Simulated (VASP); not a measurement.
# SrCa3 (Pm-3m) in VASP: single point with r2SCAN

Aim: the single point of SrCa3 with r2SCAN.

Everything below comes from runs of VASP 6.6.1. Logs are shortened: lines on timing, memory, paths and dates and some standing lists are left out, and cuts for length are marked.

## (1) The cell of the first run

Symmetry: Pm-3m, No. 221, cubic system. Conventional cell: a = 5.713 Å, b = 5.713 Å, c = 5.713 Å, α = 90.00°, β = 90.00°, γ = 90.00°. Within 5.3 Å of Sr (site symmetry m-3m) lie 12 Ca at 4.04 Å. Ca (site symmetry 4/mmm) has 4 Sr at 4.04 Å and 8 Ca at 4.04 Å within 5.3 Å.

## (2) Single point, r2SCAN

POSCAR

```
SrCa3
1.0
    5.7133649826      0.0000000000      0.0000000000
    0.0000000000      5.7133649826      0.0000000000
    0.0000000000      0.0000000000      5.7133649826
Sr Ca
1 3
Direct
    0.0000000000      0.0000000000      0.0000000000
    0.0000000000      0.5000000000      0.5000000000
    0.5000000000      0.0000000000      0.5000000000
    0.5000000000      0.5000000000      0.0000000000
```

INCAR.step1

```
  PREC = Accurate
  ENCUT = 520
  ISMEAR = -1
  SIGMA = 0.02
  LREAL = F
  LASPH = T
  NELM = 80
  NBANDS = 28
  GGA = PE
  ALGO = Normal
  EDIFF = 1E-4
  LWAVE = T
  LCHARG = F
```

INCAR.step2

```
  PREC = Accurate
  ENCUT = 520
  EDIFF = 1E-6
  ISMEAR = -1
  SIGMA = 0.02
  LREAL = F
  LASPH = T
  NELM = 80
  ALGO = Normal
  ISIF = 2
  LWAVE = F
  LCHARG = F
  METAGGA = R2SCAN
  LMIXTAU = T
  NBANDS = 28
  ISTART = 1
```

KPOINTS

```
Automatic mesh
0
Gamma
  7 7 7
```

Potentials or basis: VASP PAW PBE potentials, release 64 (Sr_sv, Ca_sv).

Started as:

```sh
> cat potpaw_PBE.64/Sr_sv/POTCAR potpaw_PBE.64/Ca_sv/POTCAR > POTCAR
> cp INCAR.step1 INCAR
> mpirun -np 1 vasp_std > vasp.out
> cp INCAR.step2 INCAR
> mpirun -np 1 vasp_std > vasp.out
```

OUTCAR:

```text
PREC = Accurate
   ENCUT = 520
   EDIFF = 1E-6
   ISMEAR = -1
   LREAL = F
   LASPH = T
   NELM = 80
   ISIF = 2
   METAGGA = R2SCAN
   ISTART = 1

 ion  position               nearest neighbor table
   1  0.000  0.000  0.000-   2 4.04   3 4.04   4 4.04   2 4.04   3 4.04   2 4.04   4 4.04   2 4.04
                             3 4.04   4 4.04   3 4.04   4 4.04
   2  0.000  0.500  0.500-   1 4.04   1 4.04   1 4.04   1 4.04
   3  0.500  0.000  0.500-   1 4.04   1 4.04   1 4.04   1 4.04
   4  0.500  0.500  0.000-   1 4.04   1 4.04   1 4.04   1 4.04

  LATTYP: Found a simple cubic cell.
 ALAT       =     5.7133649826

  Lattice vectors:

 A1 = (   5.7133649826,   0.0000000000,   0.0000000000)
 A2 = (   0.0000000000,   5.7133649826,   0.0000000000)
 A3 = (   0.0000000000,   0.0000000000,   5.7133649826)

Analysis of symmetry for initial positions (statically):
=====================================================================
 Subroutine PRICEL returns:
 Original cell was already a primitive cell.

 Routine SETGRP: Setting up the symmetry group for a
 simple cubic supercell.

 Subroutine GETGRP returns: Found 48 space group operations
[... 9 lines left out ...]

 Routine SETGRP: Setting up the symmetry group for a
 simple cubic supercell.

 Subroutine GETGRP returns: Found 48 space group operations
[... 11 lines left out ...]
                                     Primitive cell

  volume of cell :     186.4987

  direct lattice vectors                    reciprocal lattice vectors
     5.713364983  0.000000000  0.000000000     0.175028202  0.000000000  0.000000000
     0.000000000  5.713364983  0.000000000     0.000000000  0.175028202  0.000000000
     0.000000000  0.000000000  5.713364983     0.000000000  0.000000000  0.175028202

  length of vectors
     5.713364983  5.713364983  5.713364983     0.175028202  0.175028202  0.175028202

  position of ions in fractional coordinates (direct lattice)
     0.000000000  0.000000000  0.000000000
     0.000000000  0.500000000  0.500000000
     0.500000000  0.000000000  0.500000000
     0.500000000  0.500000000  0.000000000

  ion indices of the primitive-cell ions
   primitive index   ion index
                 1           1
                 2           2
                 3           3
                 4           4

----------------------------------------------------------------------------------------

 KPOINTS: Automatic mesh

Automatic generation of k-mesh.
 Grid dimensions read from file:
 generate k-points for:    7    7    7

 Generating k-lattice:

  Cartesian coordinates                     Fractional coordinates (reciprocal lattice)
     0.025004029  0.000000000  0.000000000     0.142857143  0.000000000  0.000000000
     0.000000000  0.025004029  0.000000000     0.000000000  0.142857143  0.000000000
     0.000000000  0.000000000  0.025004029     0.000000000  0.000000000  0.142857143

  Length of vectors
     0.025004029  0.025004029  0.025004029

  Shift w.r.t. Gamma in fractional coordinates (k-lattice)
     0.000000000  0.000000000  0.000000000

 Subroutine IBZKPT returns following result:
 ===========================================

 Found     20 irreducible k-points:

 Following reciprocal coordinates:
            Coordinates               Weight
  0.000000  0.000000  0.000000      1.000000
  0.142857  0.000000  0.000000      6.000000
  0.285714  0.000000  0.000000      6.000000
  0.428571  0.000000  0.000000      6.000000
  0.142857  0.142857  0.000000     12.000000
  0.285714  0.142857  0.000000     24.000000
[... 12 lines left out ...]
  0.428571  0.428571  0.285714     24.000000
  0.428571  0.428571  0.428571      8.000000
   k-points           NKPTS =     20   k-points in BZ     NKDIM =     20   number of bands    NBANDS=     28
   number of dos      NEDOS =    301   number of ions     NIONS =      4
   total plane-waves  NPLWV =  74088
   dimension x,y,z NGX =    42 NGY =   42 NGZ =   42
   dimension x,y,z NGXF=    84 NGYF=   84 NGZF=   84
   ions per type =               1   3
   NGX,Y,Z   is equivalent  to a cutoff of  12.22, 12.22, 12.22 a.u.
   NGXF,Y,Z  is equivalent  to a cutoff of  24.44, 24.44, 24.44 a.u.
 SYSTEM =  unknown system
   PREC   = accura    normal or accurate (medium, high low for compatibility)
   ISTART =      1    job   : 0-new  1-cont  2-samecut
   ICHARG =      0    charge: 1-file 2-atom 10-const
   ISPIN  =      1    spin polarized calculation?
   LNONCOLLINEAR =      F non collinear calculations
   LSORBIT =      F    spin-orbit coupling
   LASPH  =      T    aspherical Exc in radial PAW
   ENCUT  =  520.0 eV  38.22 Ry    6.18 a.u.  10.62 10.62 10.62*2*pi/ulx,y,z
   NELM   =     80;   NELMIN=  2; NELMDL=  0     # of ELM steps
   EDIFF  = 0.1E-05   stopping-criterion for ELM
   LREAL  =      F    real-space projection
   EDIFFG = 0.1E-04   stopping-criterion for IOM
   NSW    =      0    number of steps for IOM
   IBRION =     -1    ionic relax: 0-MD 1-quasi-New 2-CG
   NFREE  =      0    steps in history (QN), initial steepest desc. (CG)
   ISIF   =      2    stress and relaxation
   ISYM   =      2    0-nonsym 1-usesym 2-fastsym
   POTIM  = 0.5000    time-step for ionic-motion
   TEBEG  =    0.0;   TEEND  =   0.0 temperature during run
   PSTRESS=    0.0 pullay stress
   NELECT =      40.0000    total number of electrons
   NUPDOWN=      -1.0000    fix difference up-down
   EMIN   =  10.00;   EMAX   =-10.00  energy-range for DOS
   EFERMI =   0.00;   METHOD = LEGACY
   ISMEAR =    -1;   SIGMA  =   0.02  broadening in eV -4-tet -1-fermi 0-gaus
   EFERMI_NEDOS =   21; number of points for ismear=-14 and -15
   IALGO  =     38    algorithm
   IMIX   =      4    mixing-type and parameters
     AMIX     =   0.40;   BMIX     =  1.00
     AMIX_MAG =   1.60;   BMIX_MAG =  1.00
  volume/ion in A,a.u.               =      46.62       314.64
  Fermi-wavevector in a.u.,A,eV,Ry     =   0.979948  1.851832 13.065638  0.960297
  Thomas-Fermi vector in A             =   2.110840
   LORBIT       =      0    0 simple, 1 ext, 2 COOP (PROOUT), +10 PAW based schemes
   METAGGA = R2SCAN    functional components
   LHFCALC =     F    Hartree Fock is set to
   AEXX    =    0.0000 exact exchange contribution
   IVDW    =     0    specifies the selected vdW correction
   LEPSILON=     F    determine dielectric tensor
   LRPA    =     F    only Hartree local field effects (RPA)
 non-spin polarized calculation
  energy-cutoff  :      520.00
  volume of cell :      186.50
 maximum number of plane-waves:      5044
   NGX = 21   NGY = 21   NGZ = 21

 number of electron      40.0000016 magnetization

 Free energy of the ion-electron system (eV)
  ---------------------------------------------------
  ext. energy  EPLUGINS =         0.00000000
  ---------------------------------------------------
  free energy    TOTEN  =       -36.14464229 eV

  energy without entropy =      -36.13595699  energy(sigma->0) =      -36.14029964

 E-fermi :   1.7472     XC(G=0):  -8.0091

 val. band max:        1.7456046424   @ k =   0.4286   0.1429   0.1429
 cond. band min:       1.7607227216   @ k =   0.2857   0.1429   0.0000
 fundamental gap:      0.0151180793
 Fermi energy:         1.7472316065

 k-point     1 :       0.0000    0.0000    0.0000
  band No.  band energies     occupation
      1     -42.2350      2.00000
      2     -42.2259      2.00000
      3     -42.2259      2.00000
      4     -35.9277      2.00000
      5     -22.3585      2.00000
      6     -22.3585      2.00000
[... 20 lines left out ...]
     27       4.3838      0.00000
     28       4.3838      0.00000

 k-point     2 :       0.1429    0.0000    0.0000
  band No.  band energies     occupation
      1     -42.2346      2.00000
      2     -42.2263      2.00000
      3     -42.2259      2.00000
      4     -35.9277      2.00000
      5     -22.3566      2.00000
      6     -22.3566      2.00000
[... 20 lines left out ...]
     27       4.2482      0.00000
     28       4.4282      0.00000

 k-point     3 :       0.2857    0.0000    0.0000
  band No.  band energies     occupation
      1     -42.2335      2.00000
      2     -42.2274      2.00000
      3     -42.2259      2.00000
      4     -35.9276      2.00000
      5     -22.3515      2.00000
      6     -22.3515      2.00000
[... 20 lines left out ...]
     27       3.9038      0.00000
     28       4.5626      0.00000

 k-point     4 :       0.4286    0.0000    0.0000
  band No.  band energies     occupation
      1     -42.2322      2.00000
      2     -42.2287      2.00000
      3     -42.2259      2.00000
      4     -35.9276      2.00000
      5     -22.3461      2.00000
      6     -22.3461      2.00000
[... 20 lines left out ...]
     27       3.8943      0.00000
     28       4.4211      0.00000

 k-point     5 :       0.1429    0.1429    0.0000
  band No.  band energies     occupation
      1     -42.2342      2.00000
      2     -42.2265      2.00000
      3     -42.2261      2.00000
      4     -35.9276      2.00000
      5     -22.3574      2.00000
      6     -22.3546      2.00000
[... 20 lines left out ...]
     27       4.1173      0.00000
     28       4.4463      0.00000

 k-point     6 :       0.2857    0.1429    0.0000
  band No.  band energies     occupation
      1     -42.2332      2.00000
      2     -42.2274      2.00000
      3     -42.2262      2.00000
      4     -35.9276      2.00000
      5     -22.3540      2.00000
      6     -22.3494      2.00000
[... 339 lines left out ...]
      5     -22.3634      2.00000
      6     -22.3432      2.00000
[... 20 lines left out ...]
     27       3.5142      0.00000
     28       4.4721      0.00000

 k-point    18 :       0.4286    0.2857    0.2857
  band No.  band energies     occupation
      1     -42.2304      2.00000
      2     -42.2287      2.00000
      3     -42.2278      2.00000
      4     -35.9276      2.00000
      5     -22.3639      2.00000
      6     -22.3476      2.00000
[... 20 lines left out ...]
     27       3.9152      0.00000
     28       4.2998      0.00000

 k-point    19 :       0.4286    0.4286    0.2857
  band No.  band energies     occupation
      1     -42.2296      2.00000
      2     -42.2288      2.00000
      3     -42.2284      2.00000
      4     -35.9275      2.00000
      5     -22.3677      2.00000
      6     -22.3530      2.00000
[... 20 lines left out ...]
     27       3.9779      0.00000
     28       4.2207      0.00000

 k-point    20 :       0.4286    0.4286    0.4286
  band No.  band energies     occupation
      1     -42.2292      2.00000
      2     -42.2288      2.00000
      3     -42.2288      2.00000
      4     -35.9275      2.00000
      5     -22.3743      2.00000
      6     -22.3534      2.00000
[... 20 lines left out ...]
     27       4.1562      0.00000
     28       4.2179      0.00000

------------------------ aborting loop because EDIFF is reached ----------------------------------------

  FORCE on cell =-STRESS in cart. coord.  units (eV):
  Direction    XX          YY          ZZ          XY          YZ          ZX
  --------------------------------------------------------------------------------------
  -------------------------------------------------------------------------------------
  Total        0.0062429      0.0062429      0.0062429      0.0000000     -0.0000000      0.0000000
  in kB        0.0536319      0.0536319      0.0536319      0.0000000     -0.0000000      0.0000000
  external PRESSURE =       0.0536319 kB  Pullay stress =       0.0000000 kB

 VOLUME and BASIS-vectors are now :
 -----------------------------------------------------------------------------
  energy-cutoff  :      520.00
  volume of cell :      186.50
      direct lattice vectors                 reciprocal lattice vectors
     5.713364983  0.000000000  0.000000000     0.175028202  0.000000000  0.000000000
     0.000000000  5.713364983  0.000000000     0.000000000  0.175028202  0.000000000
     0.000000000  0.000000000  5.713364983     0.000000000  0.000000000  0.175028202

 POSITION                                       TOTAL-FORCE (eV/Angst)
 -----------------------------------------------------------------------------------
      0.00000      0.00000      0.00000         0.000000      0.000000      0.000000
      0.00000      2.85668      2.85668         0.000000      0.000000      0.000000
      2.85668      0.00000      2.85668         0.000000      0.000000      0.000000
      2.85668      2.85668      0.00000         0.000000      0.000000      0.000000
 -----------------------------------------------------------------------------------
    total drift:                                0.000000     -0.000000     -0.000000

  FREE ENERGIE OF THE ION-ELECTRON SYSTEM (eV)
  ---------------------------------------------------
  free  energy   TOTEN  =       -36.1446422930 eV

  energy  without entropy=      -36.1359569913  energy(sigma->0) =      -36.14029964
```

It took 5.2 min on 1 thread of Intel Xeon Platinum 8375C at 2.90GHz (Ice Lake), shared host; peak memory 0.34 GiB.

Results:

```
Free energy            : -36.1446 eV
Pressure               : 0.0 GPa
Band gap on the k mesh : zero (bands 20 and 21 overlap by 0.52 eV)
```

Caveat: the PAW data sets were made with another functional, which shifts forces and pressure a little.
